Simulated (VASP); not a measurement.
# HfTeSe (P3m1) in VASP: single point with PBEsol

Aim: the single point of HfTeSe with PBEsol.

Everything below comes from runs of VASP 6.6.1. Logs are shortened: lines on timing, memory, paths and dates and some standing lists are left out, and cuts for length are marked.

### Step 1. The cell of the first run

The structure is trigonal, space group P3m1 (No. 156). The conventional cell has a = 3.884 Å, b = 3.884 Å, c = 6.770 Å, α = 90.00°, β = 90.00°, γ = 120.00°. Hf (site symmetry 3m) has 3 Se at 2.67 Å and 3 Te at 2.89 Å within 3.5 Å. Within 4.2 Å of Te (site symmetry 3m) lie 3 Hf at 2.89 Å and 6 Te at 3.88 Å and 6 Se at 3.97 to 4.16 Å. Within 3.5 Å of Se (site symmetry 3m) lie 3 Hf at 2.67 Å.

### Step 2. Single point, PBEsol

Input file INCAR:

```
SYSTEM = HfTeSe
PREC = Accurate
ENCUT = 500
EDIFF = 1E-6
ISMEAR = -1
SIGMA = 0.1
LREAL = .False.
LASPH = .True.
NELM = 120
ALGO = Normal
ISIF = 2
LWAVE = .False.
LCHARG = .False.
GGA = PS
NBANDS = 18
GGA_COMPAT = .False.
```

Input file KPOINTS:

```
Automatic mesh
0
Gamma
  5 5 3
  0 0 0
```

Input file POSCAR:

```
HfTeSe
1.0
    3.8840129100      0.0000000000      0.0000000000
   -1.9420064600      3.3636538500      0.0000000000
    0.0000000000      0.0000000000      6.7695796500
Hf Te Se
1 1 1
Direct
    0.0000000000      0.0000000000      0.9817656800
    0.6666666667      0.3333333333      0.2507150000
    0.3333333333      0.6666666667      0.7675193100
```

Potentials or basis: VASP PAW PBE potentials, release 64 (Hf_pv, Te, Se).

Started as:

```console
cat potpaw_PBE.64/Hf_pv/POTCAR potpaw_PBE.64/Te/POTCAR potpaw_PBE.64/Se/POTCAR > POTCAR
mpirun -np 1 vasp_std > vasp.out
```

OUTCAR:

```text
SYSTEM = HfTeSe
   PREC = Accurate
   ENCUT = 500
   EDIFF = 1E-6
   ISMEAR = -1
   LREAL = .False.
   LASPH = .True.
   NELM = 120
   ISIF = 2
   GGA = PS

 ion  position               nearest neighbor table
   1  0.000  0.000  0.982-   3 2.67   3 2.67   3 2.67   2 2.89   2 2.89   2 2.89
   2  0.667  0.333  0.251-   1 2.89   1 2.89   1 2.89
   3  0.333  0.667  0.768-   1 2.67   1 2.67   1 2.67

  LATTYP: Found a hexagonal cell.
 ALAT       =     3.8840129100
 C/A-ratio  =     1.7429343843

  Lattice vectors:

 A1 = (   3.8840129100,   0.0000000000,   0.0000000000)
 A2 = (  -1.9420064600,   3.3636538500,   0.0000000000)
 A3 = (   0.0000000000,   0.0000000000,   6.7695796500)

Analysis of symmetry for initial positions (statically):
=====================================================================
 Subroutine PRICEL returns:
 Original cell was already a primitive cell.

 Routine SETGRP: Setting up the symmetry group for a
 hexagonal supercell.

 Subroutine GETGRP returns: Found  6 space group operations
 (whereof  6 operations were pure point group operations)
 out of a pool of 24 trial point group operations.

The static configuration has the point symmetry C_3v.

Analysis of symmetry for dynamics (positions and initial velocities):
=====================================================================
 Subroutine PRICEL returns:
 Original cell was already a primitive cell.

 Routine SETGRP: Setting up the symmetry group for a
 hexagonal supercell.

 Subroutine GETGRP returns: Found  6 space group operations
 (whereof  6 operations were pure point group operations)
 out of a pool of 24 trial point group operations.

The dynamic configuration has the point symmetry C_3v.

 Subroutine INISYM returns: Found  6 space group operations
 (whereof  6 operations are pure point group operations),
 and found     1 'primitive' translations

----------------------------------------------------------------------------------------

                                     Primitive cell

  volume of cell :      88.4410

  direct lattice vectors                    reciprocal lattice vectors
     3.884012910  0.000000000  0.000000000     0.257465674  0.148647876  0.000000000
    -1.942006460  3.363653850  0.000000000     0.000000000  0.297295752  0.000000000
     0.000000000  0.000000000  6.769579650     0.000000000  0.000000000  0.147719659

  length of vectors
     3.884012910  3.884012914  6.769579650     0.297295752  0.297295752  0.147719659

  position of ions in fractional coordinates (direct lattice)
     0.000000000  0.000000000  0.981765680
     0.666666667  0.333333333  0.250715000
     0.333333333  0.666666667  0.767519310

  ion indices of the primitive-cell ions
   primitive index   ion index
                 1           1
                 2           2
                 3           3

----------------------------------------------------------------------------------------

 KPOINTS: Automatic mesh

Automatic generation of k-mesh.
 Grid dimensions read from file:
 generate k-points for:    5    5    3

 Generating k-lattice:

  Cartesian coordinates                     Fractional coordinates (reciprocal lattice)
     0.051493135  0.029729575  0.000000000     0.200000000  0.000000000  0.000000000
     0.000000000  0.059459150  0.000000000     0.000000000  0.200000000  0.000000000
     0.000000000  0.000000000  0.049239886     0.000000000  0.000000000  0.333333333

  Length of vectors
     0.059459150  0.059459150  0.049239886

  Shift w.r.t. Gamma in fractional coordinates (k-lattice)
     0.000000000  0.000000000  0.000000000

 Subroutine IBZKPT returns following result:
 ===========================================

 Found     12 irreducible k-points:

 Following reciprocal coordinates:
            Coordinates               Weight
  0.000000  0.000000  0.000000      1.000000
  0.200000  0.000000  0.000000      6.000000
  0.400000  0.000000  0.000000      6.000000
  0.200000  0.200000  0.000000      6.000000
  0.400000  0.200000  0.000000      6.000000
  0.000000  0.000000  0.333333      2.000000
  0.200000  0.000000  0.333333      6.000000
  0.000000  0.200000  0.333333      6.000000
  0.400000  0.000000  0.333333      6.000000
  0.000000  0.400000  0.333333      6.000000
  0.200000  0.200000  0.333333     12.000000
  0.400000  0.200000  0.333333     12.000000
   k-points           NKPTS =     12   k-points in BZ     NKDIM =     12   number of bands    NBANDS=     18
   number of dos      NEDOS =    301   number of ions     NIONS =      3
   total plane-waves  NPLWV =  39200
   dimension x,y,z NGX =    28 NGY =   28 NGZ =   50
   dimension x,y,z NGXF=    56 NGYF=   56 NGZF=  100
   ions per type =               1   1   1
   NGX,Y,Z   is equivalent  to a cutoff of  11.98, 11.98, 12.28 a.u.
   NGXF,Y,Z  is equivalent  to a cutoff of  23.97, 23.97, 24.56 a.u.
 SYSTEM =  HfTeSe
   PREC   = accura    normal or accurate (medium, high low for compatibility)
   ISTART =      0    job   : 0-new  1-cont  2-samecut
   ICHARG =      2    charge: 1-file 2-atom 10-const
   ISPIN  =      1    spin polarized calculation?
   LNONCOLLINEAR =      F non collinear calculations
   LSORBIT =      F    spin-orbit coupling
   LASPH  =      T    aspherical Exc in radial PAW
   ENCUT  =  500.0 eV  36.75 Ry    6.06 a.u.   7.08  7.08 12.34*2*pi/ulx,y,z
   NELM   =    120;   NELMIN=  2; NELMDL= -5     # of ELM steps
   EDIFF  = 0.1E-05   stopping-criterion for ELM
   LREAL  =      F    real-space projection
   EDIFFG = 0.1E-04   stopping-criterion for IOM
   NSW    =      0    number of steps for IOM
   IBRION =     -1    ionic relax: 0-MD 1-quasi-New 2-CG
   NFREE  =      0    steps in history (QN), initial steepest desc. (CG)
   ISIF   =      2    stress and relaxation
   ISYM   =      2    0-nonsym 1-usesym 2-fastsym
   POTIM  = 0.5000    time-step for ionic-motion
   TEBEG  =    0.0;   TEEND  =   0.0 temperature during run
   PSTRESS=    0.0 pullay stress
   NELECT =      22.0000    total number of electrons
   NUPDOWN=      -1.0000    fix difference up-down
   EMIN   =  10.00;   EMAX   =-10.00  energy-range for DOS
   EFERMI =   0.00;   METHOD = LEGACY
   ISMEAR =    -1;   SIGMA  =   0.10  broadening in eV -4-tet -1-fermi 0-gaus
   EFERMI_NEDOS =   21; number of points for ismear=-14 and -15
   IALGO  =     38    algorithm
   IMIX   =      4    mixing-type and parameters
     AMIX     =   0.40;   BMIX     =  1.00
     AMIX_MAG =   1.60;   BMIX_MAG =  1.00
  volume/ion in A,a.u.               =      29.48       198.94
  Fermi-wavevector in a.u.,A,eV,Ry     =   1.029590  1.945644 14.422944  1.060056
  Thomas-Fermi vector in A             =   2.163646
   LORBIT       =      0    0 simple, 1 ext, 2 COOP (PROOUT), +10 PAW based schemes
   GGA     = PS    functional components
   LHFCALC =     F    Hartree Fock is set to
   AEXX    =    0.0000 exact exchange contribution
   IVDW    =     0    specifies the selected vdW correction
   LEPSILON=     F    determine dielectric tensor
   LRPA    =     F    only Hartree local field effects (RPA)
 non-spin polarized calculation
  energy-cutoff  :      500.00
  volume of cell :       88.44
 maximum number of plane-waves:      2263
   NGX = 15   NGY = 15   NGZ = 25

 number of electron      22.0000000 magnetization

 Free energy of the ion-electron system (eV)
  ---------------------------------------------------
  ext. energy  EPLUGINS =         0.00000000
  ---------------------------------------------------
  free energy    TOTEN  =       -20.99085478 eV

  energy without entropy =      -20.95593204  energy(sigma->0) =      -20.97339341

 E-fermi :   3.9583     XC(G=0):  -9.3390

 val. band max:        3.2713546894   @ k =   0.0000   0.0000   0.0000
 cond. band min:       4.0051963642   @ k =   0.0000   0.0000   0.3333
 fundamental gap:      0.7338416748
 Fermi energy:         3.9582619378

 k-point     1 :       0.0000    0.0000    0.0000
  band No.  band energies     occupation
      1     -27.6910      2.00000
      2     -27.6628      2.00000
      3     -27.6628      2.00000
      4      -9.5993      2.00000
      5      -7.3804      2.00000
      6      -1.2384      2.00000
[... 10 lines left out ...]
     17       8.1705      0.00000
     18       8.8593      0.00000

 k-point     2 :       0.2000    0.0000    0.0000
  band No.  band energies     occupation
      1     -27.6950      2.00000
      2     -27.6838      2.00000
      3     -27.6700      2.00000
      4      -9.3457      2.00000
      5      -7.1972      2.00000
      6      -0.7627      2.00000
[... 10 lines left out ...]
     17       9.1566      0.00000
     18      10.1541      0.00000

 k-point     3 :       0.4000    0.0000    0.0000
  band No.  band energies     occupation
      1     -27.7455      2.00000
      2     -27.6816      2.00000
      3     -27.6734      2.00000
      4      -8.9486      2.00000
      5      -6.7235      2.00000
      6      -1.0856      2.00000
[... 10 lines left out ...]
     17       9.1272      0.00000
     18       9.6016      0.00000

 k-point     4 :       0.2000    0.2000    0.0000
  band No.  band energies     occupation
      1     -27.7275      2.00000
      2     -27.6881      2.00000
      3     -27.6752      2.00000
      4      -9.0221      2.00000
      5      -6.8443      2.00000
      6      -0.4004      2.00000
[... 10 lines left out ...]
     17       9.6056      0.00000
     18      10.3410      0.00000

 k-point     5 :       0.4000    0.2000    0.0000
  band No.  band energies     occupation
      1     -27.7430      2.00000
      2     -27.7034      2.00000
      3     -27.6701      2.00000
      4      -8.8355      2.00000
      5      -6.5136      2.00000
      6      -1.0322      2.00000
[... 10 lines left out ...]
     17       9.1071      0.00000
     18      10.7252      0.00000

 k-point     6 :       0.0000    0.0000    0.3333
  band No.  band energies     occupation
      1     -27.6910      2.00000
      2     -27.6628      2.00000
      3     -27.6628      2.00000
      4      -9.5545      2.00000
      5      -7.4983      2.00000
      6      -0.6521      2.00000
[... 10 lines left out ...]
     17       8.3852      0.00000
     18       9.5592      0.00000

 k-point     7 :       0.2000    0.0000    0.3333
  band No.  band energies     occupation
      1     -27.6951      2.00000
      2     -27.6839      2.00000
      3     -27.6700      2.00000
      4      -9.3171      2.00000
      5      -7.2671      2.00000
      6      -0.4447      2.00000
[... 10 lines left out ...]
     17       9.2411      0.00000
     18       9.9449      0.00000

 k-point     8 :       0.0000    0.2000    0.3333
  band No.  band energies     occupation
      1     -27.6951      2.00000
      2     -27.6839      2.00000
      3     -27.6700      2.00000
      4      -9.3146      2.00000
      5      -7.2751      2.00000
      6      -0.3232      2.00000
[... 10 lines left out ...]
     17       9.6166      0.00000
     18      10.2207      0.00000

 k-point     9 :       0.4000    0.0000    0.3333
  band No.  band energies     occupation
      1     -27.7455      2.00000
      2     -27.6816      2.00000
      3     -27.6734      2.00000
      4      -8.9488      2.00000
      5      -6.7122      2.00000
      6      -1.2080      2.00000
[... 10 lines left out ...]
     17       8.3928      0.00000
     18       8.7048      0.00000

 k-point    10 :       0.0000    0.4000    0.3333
  band No.  band energies     occupation
      1     -27.7455      2.00000
      2     -27.6816      2.00000
      3     -27.6734      2.00000
      4      -8.9436      2.00000
      5      -6.7320      2.00000
      6      -1.1033      2.00000
[... 10 lines left out ...]
     17       9.0053      0.00000
     18       9.3633      0.00000

 k-point    11 :       0.2000    0.2000    0.3333
  band No.  band energies     occupation
      1     -27.7275      2.00000
      2     -27.6881      2.00000
      3     -27.6752      2.00000
      4      -9.0129      2.00000
      5      -6.8628      2.00000
      6      -0.5370      2.00000
[... 10 lines left out ...]
     17       9.7107      0.00000
     18      10.5242      0.00000

 k-point    12 :       0.4000    0.2000    0.3333
  band No.  band energies     occupation
      1     -27.7430      2.00000
      2     -27.7034      2.00000
      3     -27.6701      2.00000
      4      -8.8359      2.00000
      5      -6.5090      2.00000
      6      -1.0373      2.00000
[... 10 lines left out ...]
     17       9.4834      0.00000
     18      10.0448      0.00000

------------------------ aborting loop because EDIFF is reached ----------------------------------------

  FORCE on cell =-STRESS in cart. coord.  units (eV):
  Direction    XX          YY          ZZ          XY          YZ          ZX
  --------------------------------------------------------------------------------------
  -------------------------------------------------------------------------------------
  Total       -1.4862555     -1.4862555     -0.2708932      0.0000000      0.0000000      0.0000000
  in kB      -26.9246700    -26.9246701     -4.9074396      0.0000000      0.0000000      0.0000000
  external PRESSURE =     -19.5855932 kB  Pullay stress =       0.0000000 kB

 VOLUME and BASIS-vectors are now :
 -----------------------------------------------------------------------------
  energy-cutoff  :      500.00
  volume of cell :       88.44
      direct lattice vectors                 reciprocal lattice vectors
     3.884012910  0.000000000  0.000000000     0.257465674  0.148647876  0.000000000
    -1.942006460  3.363653850  0.000000000     0.000000000  0.297295752  0.000000000
     0.000000000  0.000000000  6.769579650     0.000000000  0.000000000  0.147719659

 POSITION                                       TOTAL-FORCE (eV/Angst)
 -----------------------------------------------------------------------------------
      0.00000      0.00000      6.64614        -0.000000     -0.000000     -0.155238
      1.94201      1.12122      1.69724         0.000000      0.000000      0.104579
     -0.00000      2.24244      5.19578        -0.000000     -0.000000      0.050659
 -----------------------------------------------------------------------------------
    total drift:                               -0.000000     -0.000000      0.000344

  FREE ENERGIE OF THE ION-ELECTRON SYSTEM (eV)
  ---------------------------------------------------
  free  energy   TOTEN  =       -20.9908547759 eV

  energy  without entropy=      -20.9559320406  energy(sigma->0) =      -20.97339341
```

Wall time 18 s (1 thread of Intel Xeon Platinum 8488C (Sapphire Rapids), shared host); peak memory 0.2 GiB.

What came out:

```
Free energy            : -20.9909 eV
Pressure               : -2.0 GPa
Largest force          : 0.155 eV/Å
Band gap on the k mesh : zero (bands 11 and 12 overlap by 0.06 eV)
```

Forces in eV/Å, atoms in the order of the input:
```
Hf   0.000  0.000 -0.155
Te   0.000  0.000  0.105
Se   0.000  0.000  0.051
```

Levels at points of the mesh, in eV from the Fermi level:
```tsv
k point	band 9	band 10	band 11	band 12	band 13	band 14
(0.00, 0.00, 0.00)	-0.69	0.12	0.12	0.85	0.85	1.18
```

Caveat: the k points lie up to 0.37 Å⁻¹ apart, too coarse for converged energies and pressures of a metal; the PAW data sets were made with another functional, which shifts forces and pressure a little; spin-orbit coupling is left out, which moves the levels of the heavy elements; this functional lacks dispersion, which binds the layers, so the pressure and a relaxed spacing across them are unreliable.
